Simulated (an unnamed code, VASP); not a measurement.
# Two plane-wave programs on Ba7MgTi8O24 (a cell with a defect)

```xyz
40
Lattice="8.0120 0.0000 0.0000 0.0000 8.0120 0.0000 0.0000 0.0000 8.0120" Properties=species:S:1:pos:R:3 pbc="T T T"
Mg    2.0030    2.0030    2.0030
Ba    2.0030    2.0030    6.0090
Ba    2.0030    6.0090    2.0030
Ba    2.0030    6.0090    6.0090
Ba    6.0090    2.0030    2.0030
Ba    6.0090    2.0030    6.0090
Ba    6.0090    6.0090    2.0030
Ba    6.0090    6.0090    6.0090
Ti    0.0211    0.0211    0.0211
Ti    0.0211    0.0211    3.9849
Ti    0.0211    3.9849    0.0211
Ti    0.0211    3.9849    3.9849
Ti    3.9849    0.0211    0.0211
Ti    3.9849    0.0211    3.9849
Ti    3.9849    3.9849    0.0211
Ti    3.9849    3.9849    3.9849
O     2.0030    0.0430    0.0430
O     2.0030    0.0430    3.9630
O     2.0030    3.9630    0.0430
O     2.0030    3.9630    3.9630
O     6.0090    0.0160    0.0160
O     6.0090    0.0160    3.9900
O     6.0090    3.9900    0.0160
O     6.0090    3.9900    3.9900
O     0.0430    2.0030    0.0430
O     0.0430    2.0030    3.9630
O     0.0160    6.0090    0.0160
O     0.0160    6.0090    3.9900
O     3.9630    2.0030    0.0430
O     3.9630    2.0030    3.9630
O     3.9900    6.0090    0.0160
O     3.9900    6.0090    3.9900
O     0.0430    0.0430    2.0030
O     0.0160    0.0160    6.0090
O     0.0430    3.9630    2.0030
O     0.0160    3.9900    6.0090
O     3.9630    0.0430    2.0030
O     3.9900    0.0160    6.0090
O     3.9630    3.9630    2.0030
O     3.9900    3.9900    6.0090
```

Alike in both runs: functional PBE; k mesh 3 × 3 × 3; occupations fermi-dirac, width 0.01 eV; no spin polarisation.

The unnamed code relaxed the structure, and its values are those at the end. VASP's run is a single point on that final structure, the one shown.

|  | VASP | unnamed code |
| --- | --- | --- |
| version | VASP 6.6.1 | unnamed code |
| potentials or method | VASP PAW PBE potentials, release 64 (Mg, Ba_sv, Ti_sv, O) | plane-wave PAW, scalar-relativistic |
| plane-wave cutoff (eV) | 520 | 420 |
| valence electrons in the cell | 312 | 320 |

The unnamed code gave:

* gap on the k mesh at the Fermi level (eV): 1.80
* pressure (GPa): -1.1
* rms of the force components (eV/Å): 0.003

Question: Which values does VASP return?

Answer: gap on the k mesh at the Fermi level (eV): 1.74; pressure (GPa): 0.4; rms of the force components (eV/Å): 0.014.

The two sets of potentials don't hold the same shells in valence. The unnamed code warned: «gradients_without_spin_orbit».

Caveats: spin-orbit coupling is left out, which moves the levels of the heavy elements.

Cost of the runs:

|  | unnamed code | VASP |
| --- | --- | --- |
| wall time | 164 s | not given |
| run on | 1 thread | 1 core |
| processor | Arm Neoverse V2 | AMD EPYC 9R45 (Zen 5) |
| launch command | `dft run input.yaml --threads 1 --pin off --max-ram 3072MiB --backend cpu --events-out ev --progress --plain --runs-dir out` | `mpirun -np 1 vasp_std > vasp.out` |

Each run was timed once on a host shared with other jobs, which can slow it. The unnamed code's time covers its whole relaxation, of 5 steps. The unnamed code was a development build.
